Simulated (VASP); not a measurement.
# HfRu (Pm-3m) in VASP: notebook, part 2 of 2

VASP 6.6.1.

### Step 3. Single point, PBEsol

This run uses another cell than the first one, of 16.22 Å³/atom, 1.021 times its volume.

Input file INCAR:

```
ALGO     = Normal         # electronic algorithm
EDIFF    = 1E-7           # SCF threshold, eV
ENCUT    = 520            # plane-wave cutoff, eV
GGA      = PS             # functional
ISIF     = 2              # what is computed and relaxed
ISMEAR   = 0              # smearing method
LASPH    = T              # aspherical terms in the spheres
LCHARG   = F              # write CHGCAR
LREAL    = F              # projectors in reciprocal space
LWAVE    = F              # write WAVECAR
NBANDS   = 19             # bands
NELM     = 60             # most SCF steps
PREC     = Accurate       # precision mode
SIGMA    = 0.1            # smearing width, eV
```

Input file KPOINTS:

```
k-points
0
Gamma
  9 9 9
```

Input file POSCAR:

```
HfRu
1.0
    3.1893054545      0.0000000000      0.0000000000
    0.0000000000      3.1893054545      0.0000000000
    0.0000000000      0.0000000000      3.1893054545
Hf Ru
1 1
Direct
    0.0000000000      0.0000000000      0.0000000000
    0.5000000000      0.5000000000      0.5000000000
```

Potentials or basis: VASP PAW PBE potentials, release 64 (Hf_pv, Ru_pv).

Run with:

```
$ cat potpaw_PBE.64/Hf_pv/POTCAR potpaw_PBE.64/Ru_pv/POTCAR > POTCAR
$ mpirun -np 1 vasp_std > vasp.out
```

OUTCAR:

```text
EDIFF = 1E-7
   ENCUT = 520
   GGA = PS
   ISIF = 2
   ISMEAR = 0
   LASPH = T
   LREAL = F
   NELM = 60
   PREC = Accurate

 ion  position               nearest neighbor table
   1  0.000  0.000  0.000-   2 2.76   2 2.76   2 2.76   2 2.76   2 2.76   2 2.76   2 2.76   2 2.76

   2  0.500  0.500  0.500-   1 2.76   1 2.76   1 2.76   1 2.76   1 2.76   1 2.76   1 2.76   1 2.76

  LATTYP: Found a simple cubic cell.
 ALAT       =     3.1893054545

  Lattice vectors:

 A1 = (   3.1893054545,   0.0000000000,   0.0000000000)
 A2 = (   0.0000000000,   3.1893054545,   0.0000000000)
 A3 = (   0.0000000000,   0.0000000000,   3.1893054545)

Analysis of symmetry for initial positions (statically):
=====================================================================
 Subroutine PRICEL returns:
 Original cell was already a primitive cell.

 Routine SETGRP: Setting up the symmetry group for a
 simple cubic supercell.

 Subroutine GETGRP returns: Found 48 space group operations
 (whereof 48 operations were pure point group operations)
 out of a pool of 48 trial point group operations.

The static configuration has the point symmetry O_h .

Analysis of symmetry for dynamics (positions and initial velocities):
=====================================================================
 Subroutine PRICEL returns:
 Original cell was already a primitive cell.

 Routine SETGRP: Setting up the symmetry group for a
 simple cubic supercell.

 Subroutine GETGRP returns: Found 48 space group operations
 (whereof 48 operations were pure point group operations)
 out of a pool of 48 trial point group operations.

The dynamic configuration has the point symmetry O_h .

 Subroutine INISYM returns: Found 48 space group operations
 (whereof 48 operations are pure point group operations),
 and found     1 'primitive' translations

----------------------------------------------------------------------------------------

                                     Primitive cell

  volume of cell :      32.4406

  direct lattice vectors                    reciprocal lattice vectors
     3.189305454  0.000000000  0.000000000     0.313547891  0.000000000  0.000000000
     0.000000000  3.189305454  0.000000000     0.000000000  0.313547891  0.000000000
     0.000000000  0.000000000  3.189305454     0.000000000  0.000000000  0.313547891

  length of vectors
     3.189305454  3.189305454  3.189305454     0.313547891  0.313547891  0.313547891

  position of ions in fractional coordinates (direct lattice)
     0.000000000  0.000000000  0.000000000
     0.500000000  0.500000000  0.500000000

  ion indices of the primitive-cell ions
   primitive index   ion index
                 1           1
                 2           2

----------------------------------------------------------------------------------------

 KPOINTS: k-points

Automatic generation of k-mesh.
 Grid dimensions read from file:
 generate k-points for:    9    9    9

 Generating k-lattice:

  Cartesian coordinates                     Fractional coordinates (reciprocal lattice)
     0.034838655  0.000000000  0.000000000     0.111111111  0.000000000  0.000000000
     0.000000000  0.034838655  0.000000000     0.000000000  0.111111111  0.000000000
     0.000000000  0.000000000  0.034838655     0.000000000  0.000000000  0.111111111

  Length of vectors
     0.034838655  0.034838655  0.034838655

  Shift w.r.t. Gamma in fractional coordinates (k-lattice)
     0.000000000  0.000000000  0.000000000

 Subroutine IBZKPT returns following result:
 ===========================================

 Found     35 irreducible k-points:

 Following reciprocal coordinates:
            Coordinates               Weight
  0.000000  0.000000  0.000000      1.000000
  0.111111  0.000000  0.000000      6.000000
  0.222222  0.000000  0.000000      6.000000
  0.333333  0.000000  0.000000      6.000000
  0.444444  0.000000  0.000000      6.000000
  0.111111  0.111111  0.000000     12.000000
[... 16 lines left out ...]
  0.333333  0.333333  0.111111     24.000000
  0.444444  0.333333  0.111111     48.000000
 [... further k-points ...]
   k-points           NKPTS =     35   k-points in BZ     NKDIM =     35   number of bands    NBANDS=     19
   number of dos      NEDOS =    301   number of ions     NIONS =      2
   total plane-waves  NPLWV =  13824
   dimension x,y,z NGX =    24 NGY =   24 NGZ =   24
   dimension x,y,z NGXF=    48 NGYF=   48 NGZF=   48
   ions per type =               1   1
   NGX,Y,Z   is equivalent  to a cutoff of  12.51, 12.51, 12.51 a.u.
   NGXF,Y,Z  is equivalent  to a cutoff of  25.02, 25.02, 25.02 a.u.
 SYSTEM =  unknown system
   PREC   = accura    normal or accurate (medium, high low for compatibility)
   ISTART =      0    job   : 0-new  1-cont  2-samecut
   ICHARG =      2    charge: 1-file 2-atom 10-const
   ISPIN  =      1    spin polarized calculation?
   LNONCOLLINEAR =      F non collinear calculations
   LSORBIT =      F    spin-orbit coupling
   LASPH  =      T    aspherical Exc in radial PAW
   ENCUT  =  520.0 eV  38.22 Ry    6.18 a.u.   5.93  5.93  5.93*2*pi/ulx,y,z
   NELM   =     60;   NELMIN=  2; NELMDL= -5     # of ELM steps
   EDIFF  = 0.1E-06   stopping-criterion for ELM
   LREAL  =      F    real-space projection
   EDIFFG = 0.1E-05   stopping-criterion for IOM
   NSW    =      0    number of steps for IOM
   IBRION =     -1    ionic relax: 0-MD 1-quasi-New 2-CG
   NFREE  =      0    steps in history (QN), initial steepest desc. (CG)
   ISIF   =      2    stress and relaxation
   ISYM   =      2    0-nonsym 1-usesym 2-fastsym
   POTIM  = 0.5000    time-step for ionic-motion
   TEBEG  =    0.0;   TEEND  =   0.0 temperature during run
   PSTRESS=    0.0 pullay stress
   NELECT =      24.0000    total number of electrons
   NUPDOWN=      -1.0000    fix difference up-down
   EMIN   =  10.00;   EMAX   =-10.00  energy-range for DOS
   EFERMI =   0.00;   METHOD = LEGACY
   ISMEAR =     0;   SIGMA  =   0.10  broadening in eV -4-tet -1-fermi 0-gaus
   EFERMI_NEDOS =   21; number of points for ismear=-14 and -15
   IALGO  =     38    algorithm
   IMIX   =      4    mixing-type and parameters
     AMIX     =   0.40;   BMIX     =  1.00
     AMIX_MAG =   1.60;   BMIX_MAG =  1.00
  volume/ion in A,a.u.               =      16.22       109.46
  Fermi-wavevector in a.u.,A,eV,Ry     =   1.480639  2.798002 29.827934  2.192291
  Thomas-Fermi vector in A             =   2.594648
   LORBIT       =      0    0 simple, 1 ext, 2 COOP (PROOUT), +10 PAW based schemes
   GGA     = PS    functional components
   LHFCALC =     F    Hartree Fock is set to
   AEXX    =    0.0000 exact exchange contribution
   IVDW    =     0    specifies the selected vdW correction
   LEPSILON=     F    determine dielectric tensor
   LRPA    =     F    only Hartree local field effects (RPA)
 non-spin polarized calculation
 Gauss-broadening in eV      SIGMA  =   0.10
  energy-cutoff  :      520.00
  volume of cell :       32.44
 maximum number of plane-waves:       895
 NGX is ok and might be reduce to    24
   NGX = 11   NGY = 11   NGZ = 11

 number of electron      23.9999995 magnetization

 Free energy of the ion-electron system (eV)
  ---------------------------------------------------
  ext. energy  EPLUGINS =         0.00000000
  ---------------------------------------------------
  free energy    TOTEN  =       -22.25291123 eV

  energy without entropy =      -22.25212014  energy(sigma->0) =      -22.25251569

 E-fermi :   8.8904     XC(G=0): -13.0740

 val. band max:        8.8264858977   @ k =   0.3333   0.0000   0.0000
 cond. band min:       9.0145580969   @ k =   0.4444   0.4444   0.1111
 fundamental gap:      0.1880721992
 Fermi energy:         8.8904016256

 k-point     1 :       0.0000    0.0000    0.0000
  band No.  band energies     occupation
      1     -33.7298      2.00000
      2     -33.7298      2.00000
      3     -33.7298      2.00000
      4     -21.4335      2.00000
      5     -21.4335      2.00000
      6     -21.4335      2.00000
[... 11 lines left out ...]
     18      17.6212      0.00000
     19      17.6212      0.00000

 k-point     2 :       0.1111    0.0000    0.0000
  band No.  band energies     occupation
      1     -33.7409      2.00000
      2     -33.7281      2.00000
      3     -33.7281      2.00000
      4     -21.4902      2.00000
      5     -21.4325      2.00000
      6     -21.4325      2.00000
[... 476 lines left out ...]
 k-point    24 :       0.4444    0.3333    0.1111
  band No.  band energies     occupation
      1     -33.8237      2.00000
      2     -33.7995      2.00000
      3     -33.7202      2.00000
      4     -21.8056      2.00000
      5     -21.7044      2.00000
      6     -21.4402      2.00000
[... 11 lines left out ...]
     18      16.2269      0.00000
     19      19.7509      0.00000

 [... further k-points ...]
[... 5 lines left out ...]
  --------------------------------------------------------------------------------------
  -------------------------------------------------------------------------------------
  Total        0.5582410      0.5582410      0.5582410      0.0000000      0.0000000      0.0000000
  in kB       27.5704589     27.5704589     27.5704589      0.0000000      0.0000000      0.0000000
  external PRESSURE =      27.5704589 kB  Pullay stress =       0.0000000 kB

 VOLUME and BASIS-vectors are now :
 -----------------------------------------------------------------------------
  energy-cutoff  :      520.00
  volume of cell :       32.44
      direct lattice vectors                 reciprocal lattice vectors
     3.189305454  0.000000000  0.000000000     0.313547891  0.000000000  0.000000000
     0.000000000  3.189305454  0.000000000     0.000000000  0.313547891  0.000000000
     0.000000000  0.000000000  3.189305454     0.000000000  0.000000000  0.313547891

 POSITION                                       TOTAL-FORCE (eV/Angst)
 -----------------------------------------------------------------------------------
      0.00000      0.00000      0.00000         0.000000      0.000000      0.000000
      1.59465      1.59465      1.59465         0.000000      0.000000      0.000000
 -----------------------------------------------------------------------------------
    total drift:                                0.000000     -0.000000     -0.000000

  FREE ENERGIE OF THE ION-ELECTRON SYSTEM (eV)
  ---------------------------------------------------
  free  energy   TOTEN  =       -22.2529112336 eV

  energy  without entropy=      -22.2521201401  energy(sigma->0) =      -22.25251569
```

Run time: 6.9 s. Hardware: 1 thread of Intel Xeon 6975P-C (Granite Rapids), shared host; peak memory 0.15 GiB.

What came out:

```
Free energy            : -22.2529 eV
Pressure               : 2.8 GPa
Band gap on the k mesh : none (metal or under the smearing width)
```

Levels at points of the mesh, in eV from the Fermi level:
```
           k point  band 10  band 11  band 12  band 13  band 14  band 15
(0.00, 0.00, 0.00)    -1.72    -1.72    -1.72     2.16     2.16     5.94
```

Caveat: the PAW data sets were made with another functional, which shifts forces and pressure a little. Spin-orbit coupling is left out, which matters for the levels of Hf.

### Step 4. Single point, PBEsol

This run uses another cell than the first one, of 16.56 Å³/atom, 1.043 times its volume.

Input file INCAR:

```
SYSTEM = HfRu
PREC = Accurate
ENCUT = 520
EDIFF = 1E-6
ISMEAR = 0
SIGMA = 0.1
LREAL = .False.
LASPH = .True.
NELM = 80
ALGO = Normal
ISIF = 2
LWAVE = .False.
LCHARG = .False.
GGA = PS
NBANDS = 19
```

Input file KPOINTS:

```
Automatic mesh
0
Gamma
  9 9 9
  0 0 0
```

Input file POSCAR:

```
HfRu
1.0
    3.2113013596      0.0000000000      0.0000000000
    0.0000000000      3.2113013596      0.0000000000
    0.0000000000      0.0000000000      3.2113013596
Hf Ru
1 1
Direct
    0.0000000000      0.0000000000      0.0000000000
    0.5000000000      0.5000000000      0.5000000000
```

Run with:

```
$ cat potpaw_PBE.64/Hf_pv/POTCAR potpaw_PBE.64/Ru_pv/POTCAR > POTCAR
$ mpirun -np 1 vasp_std > vasp.out
```

Wall time 6 s (1 thread of Intel Xeon 6975P-C (Granite Rapids), shared host); peak memory 0.15 GiB.

It converged, with:

| Item | Value |
| --- | --- |
| Free energy | -22.2552 eV |
| Pressure | -1.8 GPa |
| Band gap on the k mesh | none (metal or under the smearing width) |

Levels at points of the mesh, in eV from the Fermi level:
```
           k point  band 10  band 11  band 12  band 13  band 14  band 15
(0.00, 0.00, 0.00)    -1.67    -1.67    -1.67     2.13     2.13     5.80
```

Caveat: the PAW data sets were made with another functional, which shifts forces and pressure a little. The run has no spin-orbit coupling, so splittings on Hf are missing.

### Step 5. Single point, PBEsol

This run uses another cell than the first one, of 16.90 Å³/atom, 1.064 times its volume.

Input file INCAR:

```
ALGO = Normal
EDIFF = 1E-6
ENCUT = 520
GGA = PS
ISIF = 2
ISMEAR = 0
LASPH = True
LCHARG = True
LELF = True
LREAL = False
LVHAR = True
LWAVE = False
NBANDS = 19
NELM = 100
PREC = Accurate
SIGMA = 0.1
```

Input file KPOINTS:

```
k-points
0
Gamma
  9 9 9
```

Input file POSCAR:

```
HfRu
1.0
    3.2330000000      0.0000000000      0.0000000000
    0.0000000000      3.2330000000      0.0000000000
    0.0000000000      0.0000000000      3.2330000000
Hf Ru
1 1
Direct
    0.0000000000      0.0000000000      0.0000000000
    0.5000000000      0.5000000000      0.5000000000
```

Potentials or basis: VASP PAW PBE potentials, release 64 (Hf_pv, Ru_pv).

Run with:

```
$ cat potpaw_PBE.64/Hf_pv/POTCAR potpaw_PBE.64/Ru_pv/POTCAR > POTCAR
$ mpirun -np 1 vasp_std > vasp.out
```

OUTCAR:

```text
EDIFF = 1E-6
   ENCUT = 520
   GGA = PS
   ISIF = 2
   ISMEAR = 0
   LASPH = True
   LREAL = False
   NELM = 100
   PREC = Accurate

 ion  position               nearest neighbor table
   1  0.000  0.000  0.000-   2 2.80   2 2.80   2 2.80   2 2.80   2 2.80   2 2.80   2 2.80   2 2.80

   2  0.500  0.500  0.500-   1 2.80   1 2.80   1 2.80   1 2.80   1 2.80   1 2.80   1 2.80   1 2.80

  LATTYP: Found a simple cubic cell.
 ALAT       =     3.2330000000

  Lattice vectors:

 A1 = (   3.2330000000,   0.0000000000,   0.0000000000)
 A2 = (   0.0000000000,   3.2330000000,   0.0000000000)
 A3 = (   0.0000000000,   0.0000000000,   3.2330000000)

Analysis of symmetry for initial positions (statically):
=====================================================================
 Subroutine PRICEL returns:
 Original cell was already a primitive cell.

 Routine SETGRP: Setting up the symmetry group for a
 simple cubic supercell.

 Subroutine GETGRP returns: Found 48 space group operations
 (whereof 48 operations were pure point group operations)
 out of a pool of 48 trial point group operations.

[... 156 lines left out ...]
  ext. energy  EPLUGINS =         0.00000000
  ---------------------------------------------------
  free energy    TOTEN  =       -22.23941026 eV

  energy without entropy =      -22.23771382  energy(sigma->0) =      -22.23856204

 E-fermi :   8.3967     XC(G=0): -12.8522

 val. band max:        8.2253158540   @ k =   0.4444   0.1111   0.0000
 cond. band min:       8.4195764817   @ k =   0.3333   0.0000   0.0000
 fundamental gap:      0.1942606277
 Fermi energy:         8.3967146946

 k-point     1 :       0.0000    0.0000    0.0000
  band No.  band energies     occupation
      1     -34.1580      2.00000
      2     -34.1580      2.00000
      3     -34.1580      2.00000
      4     -22.0311      2.00000
      5     -22.0311      2.00000
      6     -22.0311      2.00000
[... 505 lines left out ...]
      6     -22.0355      2.00000
[... 11 lines left out ...]
     18      15.3982      0.00000
     19      18.7972      0.00000

 [... further k-points ...]
[... 5 lines left out ...]
  --------------------------------------------------------------------------------------
  -------------------------------------------------------------------------------------
  Total       -1.2251816     -1.2251816     -1.2251816     -0.0000000     -0.0000000     -0.0000000
  in kB      -58.0890043    -58.0890043    -58.0890043     -0.0000000     -0.0000000     -0.0000000
  external PRESSURE =     -58.0890043 kB  Pullay stress =       0.0000000 kB

 VOLUME and BASIS-vectors are now :
 -----------------------------------------------------------------------------
  energy-cutoff  :      520.00
  volume of cell :       33.79
      direct lattice vectors                 reciprocal lattice vectors
     3.233000000  0.000000000  0.000000000     0.309310238  0.000000000  0.000000000
     0.000000000  3.233000000  0.000000000     0.000000000  0.309310238  0.000000000
     0.000000000  0.000000000  3.233000000     0.000000000  0.000000000  0.309310238

 POSITION                                       TOTAL-FORCE (eV/Angst)
 -----------------------------------------------------------------------------------
      0.00000      0.00000      0.00000         0.000000      0.000000      0.000000
      1.61650      1.61650      1.61650         0.000000      0.000000      0.000000
 -----------------------------------------------------------------------------------
    total drift:                                0.000000      0.000000     -0.000000

  FREE ENERGIE OF THE ION-ELECTRON SYSTEM (eV)
  ---------------------------------------------------
  free  energy   TOTEN  =       -22.2394102555 eV

  energy  without entropy=      -22.2377138206  energy(sigma->0) =      -22.23856204
```

stdout:

```text
POSCAR found type information on POSCAR HfRu
 POSCAR found :  2 types and       2 ions
 scaLAPACK will be used
 -----------------------------------------------------------------------------
|                                                                             |
|                                                                             |
|     You enforced a specific xc type in the INCAR file but a different       |
|     I HOPE YOU KNOW WHAT YOU ARE DOING!                                     |
|                                                                             |
 -----------------------------------------------------------------------------

 LDA part: xc-table for (Slater+PW92), standard interpolation
 POSCAR, INCAR and KPOINTS ok, starting setup
 FFT: planning ... GRIDC
 FFT: planning ... GRID_SOFT
 FFT: planning ... GRID
 WAVECAR not read
 entering main loop
```

Run time: 6.1 s. Hardware: 1 thread of Intel Xeon 6975P-C (Granite Rapids), shared host; peak memory 0.15 GiB.

Results:

```
Free energy            : -22.2394 eV
Pressure               : -5.8 GPa
Band gap on the k mesh : none (metal or under the smearing width)
```

Caveat: the PAW data sets were made with another functional, which shifts forces and pressure a little. Spin-orbit coupling is left out, which matters for the levels of Hf.

### Step 6. Summary

```csv
cell,gap on the mesh (eV),pressure (GPa)
"Pm-3m, 15.88 Å³/atom",none,7.8
"Pm-3m, 16.22 Å³/atom",none,2.8
"Pm-3m, 16.56 Å³/atom",none,-1.8
"Pm-3m, 16.9 Å³/atom",none,-5.8
```

Alike in all rows: task single point; level PBEsol; potentials or basis VASP PAW PBE potentials, release 64 (Hf_pv, Ru_pv); no spin polarisation; k mesh 9 × 9 × 9; cutoff (eV) 520; smearing gaussian 0.1 eV.

Every run on the cell as given and a fine mesh finds a metal.

Caveats: the PAW data sets were made with another functional, which shifts forces and pressure a little.

Total energies depend on the potentials used, so only differences within one code and one set of settings carry meaning.
